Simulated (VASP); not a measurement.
# TaRu (P4/mmm) in VASP: a series of runs

TaRu is run at these levels: PBEsol; tasks: relaxation of cell and atoms.

All numbers are computed with VASP 6.6.1; they aren't measurements. Logs are shortened: lines on timing, memory, paths and dates and some standing lists are left out, and cuts for length are marked.

**1. The cell of the first run**

Symmetry: P4/mmm, No. 123, tetragonal system. Conventional cell: a = 3.053 Å, b = 3.053 Å, c = 3.389 Å, α = 90.00°, β = 90.00°, γ = 90.00°. Within 3.6 Å of Ta (site symmetry 4/mmm) lie 8 Ru at 2.74 Å and 6 Ta at 3.05 to 3.39 Å. Ru (site symmetry 4/mmm) has 8 Ta at 2.74 Å and 6 Ru at 3.05 to 3.39 Å within 3.6 Å.

**2. Relaxation of cell and atoms, PBEsol**

INCAR

```
SYSTEM = TaRu
ALGO = Normal
EDIFF = 1E-7
EDIFFG = -0.02
ENCUT = 500
GGA = PS
GGA_COMPAT = .FALSE.
IBRION = 2
ISIF = 3
ISMEAR = 0
LASPH = .TRUE.
LCHARG = .FALSE.
LREAL = .FALSE.
LWAVE = .FALSE.
NELM = 120
NELMIN = 4
NSW = 80
PREC = Accurate
SIGMA = 0.05
```

KPOINTS

```
k-points
0
G
  8 8 8
  0 0 0
```

POSCAR

```
TaRu
1.0
    3.0530000000      0.0000000000      0.0000000000
    0.0000000000      3.0530000000      0.0000000000
    0.0000000000      0.0000000000      3.3890000000
Ta Ru
1 1
Direct
    0.5000000000      0.5000000000      0.5000000000
    0.0000000000      0.0000000000      0.0000000000
```

Potentials or basis: VASP PAW PBE potentials, release 64 (Ta_pv, Ru_pv).

Started as:

```console
> cat potpaw_PBE.64/Ta_pv/POTCAR potpaw_PBE.64/Ru_pv/POTCAR > POTCAR
> mpirun -np 1 vasp_std > vasp.out
```

OUTCAR:

```text
SYSTEM = TaRu
   EDIFF = 1E-7
   EDIFFG = -0.02
   ENCUT = 500
   GGA = PS
   IBRION = 2
   ISIF = 3
   ISMEAR = 0
   LASPH = .TRUE.
   LREAL = .FALSE.
   NELM = 120
   NELMIN = 4
   NSW = 80
   PREC = Accurate

 ion  position               nearest neighbor table
   1  0.500  0.500  0.500-   2 2.74   2 2.74   2 2.74   2 2.74   2 2.74   2 2.74   2 2.74   2 2.74

   2  0.000  0.000  0.000-   1 2.74   1 2.74   1 2.74   1 2.74   1 2.74   1 2.74   1 2.74   1 2.74

  LATTYP: Found a simple tetragonal cell.
 ALAT       =     3.0530000000
 C/A-ratio  =     1.1100556829

  Lattice vectors:

 A1 = (   3.0530000000,   0.0000000000,   0.0000000000)
 A2 = (   0.0000000000,   3.0530000000,   0.0000000000)
 A3 = (   0.0000000000,   0.0000000000,   3.3890000000)

Analysis of symmetry for initial positions (statically):
=====================================================================
 Subroutine PRICEL returns:
 Original cell was already a primitive cell.

 Routine SETGRP: Setting up the symmetry group for a
 simple tetragonal supercell.

 Subroutine GETGRP returns: Found 16 space group operations
 (whereof 16 operations were pure point group operations)
 out of a pool of 16 trial point group operations.

The static configuration has the point symmetry D_4h.

Analysis of symmetry for dynamics (positions and initial velocities):
=====================================================================
 Subroutine PRICEL returns:
 Original cell was already a primitive cell.

 Routine SETGRP: Setting up the symmetry group for a
 simple tetragonal supercell.

 Subroutine GETGRP returns: Found 16 space group operations
 (whereof 16 operations were pure point group operations)
 out of a pool of 16 trial point group operations.

The dynamic configuration has the point symmetry D_4h.

 Subroutine INISYM returns: Found 16 space group operations
 (whereof 16 operations are pure point group operations),
 and found     1 'primitive' translations

----------------------------------------------------------------------------------------

                                     Primitive cell

  volume of cell :      31.5882

  direct lattice vectors                    reciprocal lattice vectors
     3.053000000  0.000000000  0.000000000     0.327546675  0.000000000  0.000000000
     0.000000000  3.053000000  0.000000000     0.000000000  0.327546675  0.000000000
     0.000000000  0.000000000  3.389000000     0.000000000  0.000000000  0.295072293

  length of vectors
     3.053000000  3.053000000  3.389000000     0.327546675  0.327546675  0.295072293

[... 87 lines left out ...]
   ISYM   =      2    0-nonsym 1-usesym 2-fastsym
   POTIM  = 0.5000    time-step for ionic-motion
   TEBEG  =    0.0;   TEEND  =   0.0 temperature during run
   PSTRESS=    0.0 pullay stress
   NELECT =      25.0000    total number of electrons
   NUPDOWN=      -1.0000    fix difference up-down
   EMIN   =  10.00;   EMAX   =-10.00  energy-range for DOS
   EFERMI =   0.00;   METHOD = LEGACY
   ISMEAR =     0;   SIGMA  =   0.05  broadening in eV -4-tet -1-fermi 0-gaus
   EFERMI_NEDOS =   21; number of points for ismear=-14 and -15
   IALGO  =     38    algorithm
   IMIX   =      4    mixing-type and parameters
     AMIX     =   0.40;   BMIX     =  1.00
     AMIX_MAG =   1.60;   BMIX_MAG =  1.00
  volume/ion in A,a.u.               =      15.79       106.58
  Fermi-wavevector in a.u.,A,eV,Ry     =   1.514304  2.861620 31.199751  2.293117
  Thomas-Fermi vector in A             =   2.623980
   LORBIT       =      0    0 simple, 1 ext, 2 COOP (PROOUT), +10 PAW based schemes
   GGA     = PS    functional components
   LHFCALC =     F    Hartree Fock is set to
   AEXX    =    0.0000 exact exchange contribution
   IVDW    =     0    specifies the selected vdW correction
   LEPSILON=     F    determine dielectric tensor
   LRPA    =     F    only Hartree local field effects (RPA)
 conjugate gradient relaxation of ions
 non-spin polarized calculation
 Gauss-broadening in eV      SIGMA  =   0.05
  energy-cutoff  :      500.00
  volume of cell :       31.59
 maximum number of plane-waves:       820
 NGX is ok and might be reduce to    24
   NGX = 11   NGY = 11   NGZ = 13

--------------------------------------- Ionic step        1  -------------------------------------------

 number of electron      25.0000007 magnetization

 Free energy of the ion-electron system (eV)
  ---------------------------------------------------
  ext. energy  EPLUGINS =         0.00000000
  ---------------------------------------------------
  free energy    TOTEN  =       -23.28506558 eV

  energy without entropy =      -23.28025545  energy(sigma->0) =      -23.28266052

------------------------ aborting loop because EDIFF is reached ----------------------------------------

  FORCE on cell =-STRESS in cart. coord.  units (eV):
  Direction    XX          YY          ZZ          XY          YZ          ZX
  --------------------------------------------------------------------------------------
  -------------------------------------------------------------------------------------
  Total       -1.1264691     -1.1264691     -0.7567226      0.0000000      0.0000000      0.0000000
  in kB      -57.1353250    -57.1353250    -38.3815159      0.0000000      0.0000000      0.0000000
  external PRESSURE =     -50.8840553 kB  Pullay stress =       0.0000000 kB
[... 23 lines left out ...]
--------------------------------------- Ionic step        2  -------------------------------------------

 number of electron      24.9999996 magnetization

 E-fermi :  10.1627     XC(G=0): -13.8207

 val. band max:       10.1549171966   @ k =   0.3750   0.1250   0.3750
 cond. band min:      10.1829857837   @ k =   0.5000   0.1250   0.5000
 fundamental gap:      0.0280685871
 Fermi energy:        10.1627433741

 k-point     1 :       0.0000    0.0000    0.0000
  band No.  band energies     occupation
      1     -32.9201      2.00000
      2     -32.8145      2.00000
      3     -32.8145      2.00000
      4     -24.4771      2.00000
      5     -24.3047      2.00000
      6     -24.3047      2.00000
[... 554 lines left out ...]
--------------------------------------- Ionic step        5  -------------------------------------------

 number of electron      25.0000002 magnetization

 Free energy of the ion-electron system (eV)
  ---------------------------------------------------
  ext. energy  EPLUGINS =         0.00000000
  ---------------------------------------------------
  free energy    TOTEN  =       -23.29564957 eV

  energy without entropy =      -23.29119606  energy(sigma->0) =      -23.29342281

 E-fermi :   9.4223     XC(G=0): -13.5116

 val. band max:        9.4191538242   @ k =   0.0000   0.0000   0.5000
 cond. band min:       9.4259281087   @ k =   0.3750   0.0000   0.3750
 fundamental gap:      0.0067742845
 Fermi energy:         9.4222895819

 k-point     1 :       0.0000    0.0000    0.0000
  band No.  band energies     occupation
      1     -33.5464      2.00000
      2     -33.4730      2.00000
      3     -33.4730      2.00000
      4     -25.3085      2.00000
      5     -25.1700      2.00000
      6     -25.1700      2.00000
[... 476 lines left out ...]
  FREE ENERGIE OF THE ION-ELECTRON SYSTEM (eV)
  ---------------------------------------------------
  free  energy   TOTEN  =       -23.2956495656 eV

  energy  without entropy=      -23.2911960563  energy(sigma->0) =      -23.29342281

 reached required accuracy - stopping structural energy minimisation
```

OSZICAR:

```text
N       E                     dE             d eps       ncg     rms          rms(c)
DAV:   1     0.213493846469E+03    0.21349E+03   -0.14485E+04  2400   0.156E+03
DAV:   2    -0.207657784835E+02   -0.23426E+03   -0.23289E+03  2952   0.452E+02
DAV:   3    -0.245716746695E+02   -0.38059E+01   -0.37908E+01  2840   0.618E+01
[... 49 lines left out ...]
DAV:   3    -0.232957626150E+02    0.34998E-03   -0.19409E-03  2968   0.279E-01    0.867E-02
DAV:   4    -0.232956500602E+02    0.11255E-03   -0.88495E-04  2944   0.184E-01    0.290E-02
DAV:   5    -0.232956494009E+02    0.65937E-06   -0.23318E-05  3064   0.420E-02    0.989E-03
DAV:   6    -0.232956495254E+02   -0.12458E-06   -0.21662E-06  3480   0.925E-03    0.484E-03
DAV:   7    -0.232956495656E+02   -0.40182E-07   -0.88115E-08  1320   0.277E-03
   5 F= -.23295650E+02 E0= -.23293423E+02  d E =-.375246E-03
```

It took 60 s on 1 thread of Intel Xeon Platinum 8488C (Sapphire Rapids), shared host; peak memory 0.18 GiB.

Results:

- Free energy: -23.2956 eV
- Relaxed volume: 15.50 Å³/atom
- Relaxed cell: a = 3.027 Å, b = 3.027 Å, c = 3.383 Å, α = 90.00°, β = 90.00°, γ = 90.00°
- Space group after relaxing (to 0.1 Å): P4/mmm (No. 123)
- Energy gained by relaxing: 5.3 meV/atom
- Ionic steps: 5
- Pressure after relaxing: 0.0 GPa
- Band gap on the k mesh: zero (an odd number of electrons rules out a gap without spin polarisation)

Stress tensor (GPa, compression positive):
```
-0.05  0.00  0.00
 0.00 -0.05  0.00
 0.00  0.00  0.09
```

The path:
```
step  energy change (eV)  largest force (eV/Å)  pressure (GPa)  volume (Å³)
   1              0.0000                0.0000           -5.09        31.59
   2              0.0714                0.0000           16.78        29.35
   3             -0.0102                0.0000           -0.02        30.99
   4             -0.0102                0.0000            0.08        30.98
   5             -0.0106                0.0000            0.00        30.99
```

Final structure:
```yaml
crystal:
  lattice:
    - [3.02662, 0.00000, 0.00000]
    - [0.00000, 3.02662, 0.00000]
    - [0.00000, 0.00000, 3.38312]
  atoms:
    - { symbol: Ta, position: [0.50000, 0.50000, 0.50000] }
    - { symbol: Ru, position: [0.00000, 0.00000, 0.00000] }
```

Levels at points of the mesh, in eV from the Fermi level:
| k point | band 8 | band 9 | band 10 | band 11 | band 12 | band 13 | band 14 | band 15 | band 16 |
| --- | --- | --- | --- | --- | --- | --- | --- | --- | --- |
| (0.00, 0.00, 0.00) | -6.01 | -5.76 | -2.42 | -2.42 | -1.48 | 0.41 | 1.86 | 4.47 | 4.60 |
| (0.50, 0.00, 0.00) | -4.38 | -3.67 | -2.66 | -2.09 | -2.01 | -1.23 | -0.72 | 0.51 | 1.77 |
| (0.50, 0.50, 0.00) | -6.01 | -4.69 | -4.69 | 0.31 | 1.22 | 1.48 | 1.48 | 3.14 | 4.82 |
| (0.00, 0.00, 0.50) | -4.90 | -4.01 | -2.60 | -1.83 | -1.83 | -0.81 | 0.00 | 0.88 | 0.88 |
| (0.50, 0.00, 0.50) | -5.86 | -3.51 | -3.49 | -0.92 | 0.60 | 0.61 | 0.68 | 1.06 | 4.40 |
| (0.50, 0.50, 0.50) | -3.46 | -3.46 | -3.31 | -2.58 | -2.58 | -0.39 | 0.34 | 3.82 | 5.37 |

Caveat: the PAW data sets were made with another functional, which shifts forces and pressure a little; spin-orbit coupling is left out, which moves the levels of the heavy elements.

**3. Relaxation of cell and atoms, PBEsol, target pressure 10 GPa, at which the enthalpy is minimised**

INCAR

```
  PREC = Accurate
  ENCUT = 500
  EDIFF = 1E-7
  ISMEAR = 0
  SIGMA = 0.05
  LREAL = F
  LASPH = T
  NELM = 120
  ALGO = Normal
  ISIF = 3
  LWAVE = F
  LCHARG = F
  GGA = PS
  IBRION = 2
  NSW = 80
  EDIFFG = -0.02
  PSTRESS = 100.0
  GGA_COMPAT = F
  NELMIN = 4
```

KPOINTS

```
Automatic mesh
0
Gamma
  8 8 8
```

POSCAR is that of step 2.

Potentials or basis: VASP PAW PBE potentials, release 64 (Ta_pv, Ru_pv).

Started as:

```console
> cat potpaw_PBE.64/Ta_pv/POTCAR potpaw_PBE.64/Ru_pv/POTCAR > POTCAR
> mpirun -np 1 vasp_std > vasp.out
```

OUTCAR:

```text
PREC = Accurate
   ENCUT = 500
   EDIFF = 1E-7
   ISMEAR = 0
   LREAL = F
   LASPH = T
   NELM = 120
   ISIF = 3
   GGA = PS
   IBRION = 2
   NSW = 80
   EDIFFG = -0.02
   PSTRESS = 100.0
   NELMIN = 4

 ion  position               nearest neighbor table
   1  0.500  0.500  0.500-   2 2.74   2 2.74   2 2.74   2 2.74   2 2.74   2 2.74   2 2.74   2 2.74

   2  0.000  0.000  0.000-   1 2.74   1 2.74   1 2.74   1 2.74   1 2.74   1 2.74   1 2.74   1 2.74

  LATTYP: Found a simple tetragonal cell.
 ALAT       =     3.0530000000
 C/A-ratio  =     1.1100556829

  Lattice vectors:

 A1 = (   3.0530000000,   0.0000000000,   0.0000000000)
 A2 = (   0.0000000000,   3.0530000000,   0.0000000000)
 A3 = (   0.0000000000,   0.0000000000,   3.3890000000)

Analysis of symmetry for initial positions (statically):
=====================================================================
 Subroutine PRICEL returns:
 Original cell was already a primitive cell.

 Routine SETGRP: Setting up the symmetry group for a
 simple tetragonal supercell.

 Subroutine GETGRP returns: Found 16 space group operations
 (whereof 16 operations were pure point group operations)
 out of a pool of 16 trial point group operations.

The static configuration has the point symmetry D_4h.

Analysis of symmetry for dynamics (positions and initial velocities):
=====================================================================
 Subroutine PRICEL returns:
 Original cell was already a primitive cell.

 Routine SETGRP: Setting up the symmetry group for a
 simple tetragonal supercell.

 Subroutine GETGRP returns: Found 16 space group operations
 (whereof 16 operations were pure point group operations)
 out of a pool of 16 trial point group operations.

The dynamic configuration has the point symmetry D_4h.

 Subroutine INISYM returns: Found 16 space group operations
 (whereof 16 operations are pure point group operations),
 and found     1 'primitive' translations

[... 115 lines left out ...]
  volume/ion in A,a.u.               =      15.79       106.58
  Fermi-wavevector in a.u.,A,eV,Ry     =   1.514304  2.861620 31.199751  2.293117
  Thomas-Fermi vector in A             =   2.623980
   LORBIT       =      0    0 simple, 1 ext, 2 COOP (PROOUT), +10 PAW based schemes
   GGA     = PS    functional components
   LHFCALC =     F    Hartree Fock is set to
   AEXX    =    0.0000 exact exchange contribution
   IVDW    =     0    specifies the selected vdW correction
   LEPSILON=     F    determine dielectric tensor
   LRPA    =     F    only Hartree local field effects (RPA)
 conjugate gradient relaxation of ions
 non-spin polarized calculation
 Gauss-broadening in eV      SIGMA  =   0.05
  energy-cutoff  :      500.00
  volume of cell :       31.59
 maximum number of plane-waves:       820
 NGX is ok and might be reduce to    24
   NGX = 11   NGY = 11   NGZ = 13

--------------------------------------- Ionic step        1  -------------------------------------------

 number of electron      25.0000007 magnetization

 Free energy of the ion-electron system (eV)
  ---------------------------------------------------
  ext. energy  EPLUGINS =         0.00000000
  ---------------------------------------------------
  free energy    TOTEN  =       -23.28506558 eV

  energy without entropy =      -23.28025545  energy(sigma->0) =      -23.28266052

------------------------ aborting loop because EDIFF is reached ----------------------------------------

  FORCE on cell =-STRESS in cart. coord.  units (eV):
  Direction    XX          YY          ZZ          XY          YZ          ZX
  --------------------------------------------------------------------------------------
  -------------------------------------------------------------------------------------
  Total       -1.1264691     -1.1264691     -0.7567226      0.0000000      0.0000000      0.0000000
  in kB      -57.1353250    -57.1353250    -38.3815159      0.0000000      0.0000000      0.0000000
  external PRESSURE =    -150.8840553 kB  Pullay stress =     100.0000000 kB
[... 25 lines left out ...]
--------------------------------------- Ionic step        2  -------------------------------------------

 number of electron      24.9999998 magnetization

 E-fermi :  12.4208     XC(G=0): -14.6989

 val. band max:       12.4179280946   @ k =   0.2500   0.1250   0.3750
 cond. band min:      12.4517502711   @ k =   0.5000   0.0000   0.2500
 fundamental gap:      0.0338221765
 Fermi energy:        12.4207653261

 k-point     1 :       0.0000    0.0000    0.0000
  band No.  band energies     occupation
      1     -31.0876      2.00000
      2     -30.8698      2.00000
      3     -30.8698      2.00000
      4     -22.0478      2.00000
      5     -21.7869      2.00000
      6     -21.7869      2.00000
[... 598 lines left out ...]
--------------------------------------- Ionic step        6  -------------------------------------------

 number of electron      24.9999995 magnetization

 Free energy of the ion-electron system (eV)
  ---------------------------------------------------
  ext. energy  EPLUGINS =         0.00000000
  ---------------------------------------------------
  free energy    TOTEN  =       -23.26366228 eV

  energy without entropy =      -23.25948948  energy(sigma->0) =      -23.26157588

 E-fermi :   9.8991     XC(G=0): -13.7059

 val. band max:        9.8915189471   @ k =   0.3750   0.1250   0.3750
 cond. band min:       9.9128645278   @ k =   0.5000   0.0000   0.2500
 fundamental gap:      0.0213455807
 Fermi energy:         9.8991332993

 k-point     1 :       0.0000    0.0000    0.0000
  band No.  band energies     occupation
      1     -33.1550      2.00000
      2     -33.0665      2.00000
      3     -33.0665      2.00000
      4     -24.7833      2.00000
      5     -24.6285      2.00000
      6     -24.6285      2.00000
[... 480 lines left out ...]
  energy  without entropy=      -23.2594894755  energy(sigma->0) =      -23.26157588

  enthalpy is  TOTEN    =       -21.3945920749 eV   P V=        1.8690702098

 reached required accuracy - stopping structural energy minimisation
```

CONTCAR:

```text
TaRu
   1.00000000000000
     2.9937880627015203    0.0000000000000000    0.0000000000000000
     0.0000000000000000    2.9937880627015203    0.0000000000000000
     0.0000000000000000    0.0000000000000000    3.3411355335787238
  Ta              Ru
     1     1
Direct
     0.5000000000000000    0.5000000000000000    0.5000000000000000
     0.0000000000000000    0.0000000000000000    1.0000000000000000

  0.00000000E+00  0.00000000E+00  0.00000000E+00
  0.00000000E+00  0.00000000E+00  0.00000000E+00
```

Wall time 73 s (1 thread of Intel Xeon Platinum 8488C (Sapphire Rapids), shared host); peak memory 0.18 GiB.

Results:

| Item | Value |
| --- | --- |
| Free energy | -23.2637 eV |
| Relaxed volume | 14.97 Å³/atom |
| Relaxed cell | a = 2.994 Å, b = 2.994 Å, c = 3.341 Å, α = 90.00°, β = 90.00°, γ = 90.00° |
| Space group after relaxing (to 0.1 Å) | P4/mmm (No. 123) |
| Energy change on relaxing (the run minimises the enthalpy) | +10.7 meV/atom |
| Ionic steps | 6 |
| Pressure after relaxing | 10.1 GPa |
| Band gap on the k mesh | zero (an odd number of electrons rules out a gap without spin polarisation) |

Stress tensor (GPa, compression positive):
```
10.08  0.00  0.00
 0.00 10.08  0.00
 0.00  0.00 10.19
```

Step by step:
```csv
step,energy change (eV),largest force (eV/Å),pressure (GPa),volume (Å³)
1,0.0000,0.0000,-5.09,31.59
2,1.2785,0.0000,86.22,25.26
3,0.0146,0.0000,8.86,30.06
4,0.0199,0.0000,9.81,29.97
5,0.0218,0.0000,10.15,29.94
6,0.0214,0.0000,10.12,29.95
```

Final structure:
```xyz
2
Lattice="2.9938 0.0000 0.0000 0.0000 2.9938 0.0000 0.0000 0.0000 3.3411" Properties=species:S:1:pos:R:3 pbc="T T T"
Ta    1.4969    1.4969    1.6706
Ru    0.0000    0.0000    3.3411
```

Caveat: the cell is relaxed towards a set pressure, so the run minimises the enthalpy, not the energy; the PAW data sets were made with another functional, which shifts forces and pressure a little; spin-orbit coupling is left out, which moves the levels of the heavy elements.

(Part 1 of 2 ends here.)
